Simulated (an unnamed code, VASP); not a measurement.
# SrClF (P4/nmm) in two plane-wave programs, part 2 of 2

Aim: how closely do two programs agree when they are given the same cell, functional and k mesh? The cell is taken from a series of runs on this material, whose earlier steps may have relaxed, scaled, displaced or heated it; both programs get it as it stands.

VASP 6.6.1 and the unnamed code.

So far: Set-up; VASP: relaxation of cell and atoms, LDA.

### 3. The unnamed code: relaxation of cell and atoms, LDA

Level of this step: the unnamed code beside VASP: Kohn-Sham DFT, plane waves, LDA (unnamed code).

The unnamed code runs on its default PAW (the set named soft_2) files.

The same cell, functional (in two slightly different forms) and mesh now go to the unnamed code.

The input, input.yaml:

```yaml
crystal:
  lattice:
    - [4.1296268, 0.0, 0.0]
    - [0.0, 4.1296268, 0.0]
    - [0.0, 0.0, 6.9766112]
  atoms:
    - { symbol: Sr, position: [0.0, 0.5, 0.79949823] }
    - { symbol: Sr, position: [0.5, 0.0, 0.20050177] }
    - { symbol: Cl, position: [0.5, 0.0, 0.64490334] }
    - { symbol: Cl, position: [0.0, 0.5, 0.35509666] }
    - { symbol: F, position: [0.5, 0.5, 0.0] }
    - { symbol: F, position: [0.0, 0.0, 0.0] }
basis:
  ecutwfc: 420
  xc_grid: 2
hamiltonian:
  xc: lda
kpoints:
  mp_grid: { grid: [7, 7, 4] }
scf:
  occupations: { method: fixed }
  max_iter: 100
relax:
  f_tol: 0.005
  max_steps: 60
  cell: {}
output:
  forces: true
  stress: true
checkpoint:
  write: "../cell.run"
  compress: false
  write_wavefunctions: false
  write_every: 100000
```

Launch:

```
> dft run input.yaml --threads 4 --pin off --max-ram 7536MiB --backend cpu --events-out ev --progress --plain --runs-dir out
```

Numbers of over 12 decimals in the logs are rounded to 6 here.

Log:

```text
Engine: dft, aarch64-unknown-linux-gnu
Pseudopotentials: kind: paw
Pseudopotential: Sr, paw, valence charge 10, recommended cutoff 420 eV (normal), Sr.paw
Pseudopotential: Cl, paw, valence charge 7, recommended cutoff 420 eV (normal), Cl.paw
Pseudopotential: F, paw, valence charge 7, recommended cutoff 420 eV (normal), F.paw
Functional definition: SPW92
  exchange = slater_x
  correlation = pw_c
Crystal: 6 atoms, lattice volume = 118.978 Å³
Basis set: ecut = 420 eV, 2327 PW (Γ), exchange–correlation on 60×60×96 points (8 copies of the dense FFT grid, shifted against one another)
Bands: 30, of which v1, the nominal top of the filled ones, is band 24 counted from 1 (23 counted from 0)
Symmetry: 16 space group operations
Space group: P4/nmm (ITA 129), of the structure as read, at distance tolerance 4.9e-5 Å
k-points: 30 of 196
Non-local potential: Sr, projectors of the file, l = 0: 3, l = 1: 2, l = 2: 2
Non-local potential: Cl, projectors of the file, l = 0: 2, l = 1: 2, l = 2: 2
Non-local potential: F, projectors of the file, l = 0: 2, l = 1: 2, l = 2: 1
PAW form: soft (Blöchl's): semilocal exchange-correlation on the pseudo side does not see the compensation charge
PAW frozen core: Sr, regenerated for the run's functional, and the local potential with it (the file was generated under x = pbe(κ = 0.804, μ = 0.219515), c = pbe(β = 0.066725))
PAW frozen core: Cl, regenerated for the run's functional, and the local potential with it (the file was generated under x = pbe(κ = 0.804, μ = 0.219515), c = pbe(β = 0.066725))
PAW frozen core: F, regenerated for the run's functional, and the local potential with it (the file was generated under x = pbe(κ = 0.804, μ = 0.219515), c = pbe(β = 0.066725))
PAW one-centre angular grid: Sr, 110 points (default); XC on 64 Gauss nodes
PAW one-centre angular grid: Cl, 110 points (default); XC on 64 Gauss nodes
PAW one-centre angular grid: F, 110 points (default); XC on 64 Gauss nodes
Initial density: superposition of atomic densities (neutral atoms: chi_scale 0, normalization atom), corrected by the library's trained network
Initial wavefunctions: pseudopotential atomic-orbital guess
Functional: x = slater, c = lda
SCF iter   1: F=—  HF=-10578.727254 eV  |F-HF|=—  |Δ(HF+E_count)|=         —  Δρ=1.30e-2  dr2=1.58e-1  ethr=1.77e-3  ⟨swp⟩=6.0  Hψ=4431  notcnv=0  defer=106
preconditioner: auto → Resta (q_TF=auto, 2.345 Å⁻¹)  ε∞=3.2  [insulator: Δε(μ)=5.486 eV  Ē_g=15.302 eV  n_scr=28 (ndim 8)  ℏωp=22.6 eV  f_vac=0.002  ε∞_Penn≈3.2]
SCF iter   2: F=—  HF=-10578.686137 eV  |F-HF|=—  |Δ(HF+E_count)|=   4.11e-2  Δρ=4.70e-3  dr2=1.40e-2  ethr=3.30e-4  ⟨swp⟩=2.6  Hψ=1885  notcnv=0  defer=120
SCF iter   3: F=—  HF=-10578.682935 eV  |F-HF|=—  |Δ(HF+E_count)|=   3.20e-3  Δρ=1.97e-3  dr2=3.32e-3  ethr=2.91e-5  ⟨swp⟩=2.7  Hψ=1643  notcnv=0  defer=90
automatic band count: iteration 3 solves 29 bands in place of 30: the levels show a gap, and the empty bands left out lie too high to hold charge; the band table lists the bands solved (type scf.n_extra_bands for more)
SCF iter   4: F=—  HF=-10578.682365 eV  |F-HF|=—  |Δ(HF+E_count)|=   5.69e-4  Δρ=8.75e-4  dr2=8.98e-4  ethr=6.91e-6  ⟨swp⟩=1.1  Hψ=854  notcnv=0  defer=90
SCF iter   5: F=—  HF=-10578.682141 eV  |F-HF|=—  |Δ(HF+E_count)|=   2.25e-4  Δρ=1.91e-4  dr2=4.51e-5  ethr=1.87e-6  ⟨swp⟩=2.4  Hψ=1071  notcnv=0  defer=90
SCF iter   6: F=—  HF=-10578.682138 eV  |F-HF|=—  |Δ(HF+E_count)|=   2.39e-6  Δρ=1.93e-5  dr2=6.01e-7  ethr=9.40e-8  ⟨swp⟩=2.0  Hψ=1057  notcnv=0  defer=74
SCF iter   7: F=-10578.682139 eV  HF=-10578.682139 eV  |F-HF|=1.19e-8  |Δ(HF+E_count)|=   1.81e-7  Δρ=3.80e-6  dr2=1.89e-8  ethr=2.08e-10  ⟨swp⟩=6.0  Hψ=3815  notcnv=0
SCF 1 converged in 7 iterations: F = -10578.682139 eV  dr2 = 1.89e-8
  greatest PAW one-centre occupation: 0.986 electrons in one spin orbital (limit 2), on the Sr atom at site 1 (counted from 0), in its partial waves of l = 0
relax step   1: F+E_penalty+E_count = -10578.68213853 eV  Δ(F+E_penalty+E_count) = +0.000e0 eV  max|allowed force component| = 2.135e-1 eV/Å  Δτ_max = 0.0000 Å  P = -4.507 GPa  Ω = 118.978 Å³  (7 SCF iters, dr2 threshold 1.00e-7 eV, accepted)
[...]
relax step   4: F+E_penalty+E_count = -10578.83008059 eV  Δ(F+E_penalty+E_count) = -1.079e-3 eV  max|allowed force component| = 7.285e-4 eV/Å  Δτ_max = 0.0004 Å  P = -0.013 GPa  Ω = 110.122 Å³  energy of the carried Pulay correction = +1.648e-2 eV  (5 SCF iters, dr2 threshold 1.94e-7 eV, accepted)
[...]
relax step   5: F+E_penalty+E_count = -10578.81963487 eV  Δ(F+E_penalty+E_count) = +1.045e-2 eV  max|allowed force component| = 1.878e-3 eV/Å  Δτ_max = 0.0000 Å  P = -0.212 GPa  Ω = 110.122 Å³  stress off target by 2.23e-1 GPa  SCF on the basis re-selected at this cell (its energy is not comparable with the rows above)  (6 SCF iters)
[...]
relax step   6: F+E_penalty+E_count = -10578.82054827 eV  Δ(F+E_penalty+E_count) = -9.134e-4 eV  max|allowed force component| = 1.685e-3 eV/Å  Δτ_max = 0.0013 Å  P = +0.004 GPa  Ω = 109.760 Å³  energy of the carried Pulay correction = +6.799e-4 eV  (5 SCF iters, dr2 threshold 1.24e-7 eV, accepted)
[...]
relax step   7: F+E_penalty+E_count = -10578.81981456 eV  Δ(F+E_penalty+E_count) = +7.337e-4 eV  max|allowed force component| = 1.771e-3 eV/Å  Δτ_max = 0.0000 Å  P = -0.003 GPa  Ω = 109.760 Å³  stress off target by 7.84e-3 GPa  SCF on the basis re-selected at this cell (its energy is not comparable with the rows above)  (5 SCF iters)
basis re-selected at this cell: Δ(F+E_penalty+E_count) = +7.337e-4 eV, ΔP = -0.007 GPa vs the last step (what re-selecting the basis moved, of the pressure what is left beyond the Pulay correction that the steps carried, after the strain that the cell walked since its last selection, with what the two solves' SCF thresholds leave and, on support functions, any second-order correction that the steps lacked; it is no m [...]
SCF converged after 5 iterations
Free energy (F): -10578.819815 eV
Harris-Foulkes:  -10578.819815 eV  (|F-HF|=3.64e-12)
Internal energy: -10578.819815 eV  (E = F + TS)
E sigma→0 (E₀):  -10578.819815 eV
Fermi energy:    5.134322 eV
--- Per-component energies (eV) ---
  E_band       = -217.681245
  E_kinetic    = 1230.201771
  E_local      = -2982.671828  (includes V_loc(G=0)·N_el)
  E_nonlocal   = 624.554309
  E_hartree    = 951.077823
  E_xc         = -715.342858
  E_vxc        = -774.167431  (∫ρ·V_xc dr)
  E_paw        = -6820.108518  (= ΣΔE_a)
  E_vpaw       = -217.757980  (= ΣTr[D̂ρ^β])
  E_aug_tail   = 0.004270  (compensation charges beyond the density's cutoff)
  E_ewald      = -2867.730541
  E_core_change = 1.195758  (= ΣΔE_core)
  E_smearing   = -0.000000  (= −TS)
  E_closure    = -0.000000  (closes the sum)
  Σ components = -10578.819815   (vs F -10578.819815, Δ=0.00e0)
--- Forces (eV/Å), atoms counted from 1 ---
  atom   1  Sr     0.00000000     0.00000000     0.00177146
  atom   2  Sr     0.00000000     0.00000000    -0.00177146
  atom   3  Cl     0.00000000     0.00000000    -0.00085594
  atom   4  Cl     0.00000000     0.00000000     0.00085594
  atom   5  F      0.00000000     0.00000000     0.00000000
  atom   6  F      0.00000000     0.00000000     0.00000000
  max |Σ_I F_I| component: 0.00e0 eV/Å
--- Stress (GPa, compression-positive) ---
       -0.000910       0.000000       0.000000
        0.000000      -0.000910       0.000000
        0.000000       0.000000      -0.007835
  P = ⅓ Tr σ = -0.0032 GPa (-0.032 kbar)
--- Relaxed structure (5 steps of the walk, 5 accepted, 2 SCFs on fresh bases) ---
  F+E_penalty+E_count = -10578.81981456 eV   max|allowed force component| = 1.771e-3 eV/Å   (the final SCF, on the basis selected at the relaxed cell)
  cell:  # Å, volume = 109.7596 Å³
    - [4.018129, 0, 0.0]
    - [0, 4.018129, 0.0]
    - [0.0, 0.0, 6.798214]
  atoms:
    - { symbol: Sr, position: [0, 0.500000, 0.798059] }
    - { symbol: Sr, position: [0.500000, 0, 0.201941] }
    - { symbol: Cl, position: [0.500000, 0, 0.643895] }
    - { symbol: Cl, position: [0, 0.500000, 0.356105] }
    - { symbol: F, position: [0.500000, 0.500000, 0] }
    - { symbol: F, position: [0, 0, 0] }
```

Elapsed: 17 s, on 4 threads of Arm Neoverse N1, shared host; peak memory 0.42 GiB.

### 4. Differences

Known differences besides the potentials themselves: the two LDA forms differ slightly; fixed occupations in the unnamed code, narrow Gaussian smearing in VASP; the cutoff is 420 eV in the unnamed code and 600 eV in VASP; VASP's log shows a relativistic correction to its local exchange, the unnamed code's none; the unnamed code adds a Pulay correction to the stress that steers its cell, VASP none. Total energies have different zeros and are not compared.

Both answers:

```tsv
quantity	unnamed code	VASP	difference
volume (Å³)	109.76	110.21	-0.41 %
edge a after relaxation, in the typed setting (Å)	4.018	4.026	-0.19 %
edge c after relaxation, in the typed setting (Å)	6.798	6.800	-0.03 %
```

### 5. Results

```json
{
 "difference in volume (relaxation of cell and atoms, LDA)": "-0.41 %"
}
```

What this shows: The difference in volume is -0.41 % (relaxation of cell and atoms, LDA), within the 1.2 % picked in this series as the mark of a large difference, as far as the stopping tolerances let one tell. How closely two codes agree says nothing of how well the functional describes the real material.

[Lines on the potential files, build, host, timing and source positions are cut from VASP's logs without a mark.]

[Logs are printed without paths, hosts, clocks, repeated set-up lines and the standing remarks that a program may print on its own settings, such as how far it seeks lower states.]

[Hosts, paths, dates, database ids (printed as entryN), source tags and the programs' standing remarks are cut or masked in the printed files.]

[VASP runs that did not converge can be left out without a line of their own.]
